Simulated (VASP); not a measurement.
Here is a VASP 6.6.1 calculation.

The input INCAR:

```
SYSTEM = Fe
ALGO = Normal
EDIFF = 1E-6
ENCUT = 600
GGA = PE
ISIF = 2
ISMEAR = 1
LASPH = .TRUE.
LCHARG = .FALSE.
LREAL = .FALSE.
LWAVE = .FALSE.
NELM = 80
PREC = Accurate
SIGMA = 0.1
```

The input KPOINTS:

```
k-points
0
G
  18 18 18
  0 0 0
```

POSCAR

```
Fe
1.0
   -1.4430000000      1.4430000000      1.4430000000
    1.4430000000     -1.4430000000      1.4430000000
    1.4430000000      1.4430000000     -1.4430000000
Fe
1
Direct
    0.0000000000      0.0000000000      0.0000000000
```

Potentials or basis: VASP PAW PBE potentials, release 64 (Fe).

The run is started by

```console
$ cat potpaw_PBE.64/Fe/POTCAR > POTCAR
$ mpirun -np 1 vasp_std > vasp.out
```

(1) Predict the band gap on the k mesh.

(2) What does it give for the pressure?

Results:

(1) none (metal or under the smearing width).

(2) -27.0 GPa.

Caveat: so large a pressure means that the cell lies far from this level's equilibrium, or that cutoff or potentials fall short; the run has no spin polarisation.

The PBE single point behind this took 11 s on one MPI rank of Intel Xeon Platinum 8488C (Sapphire Rapids). The host was shared with other jobs, which can slow a run.
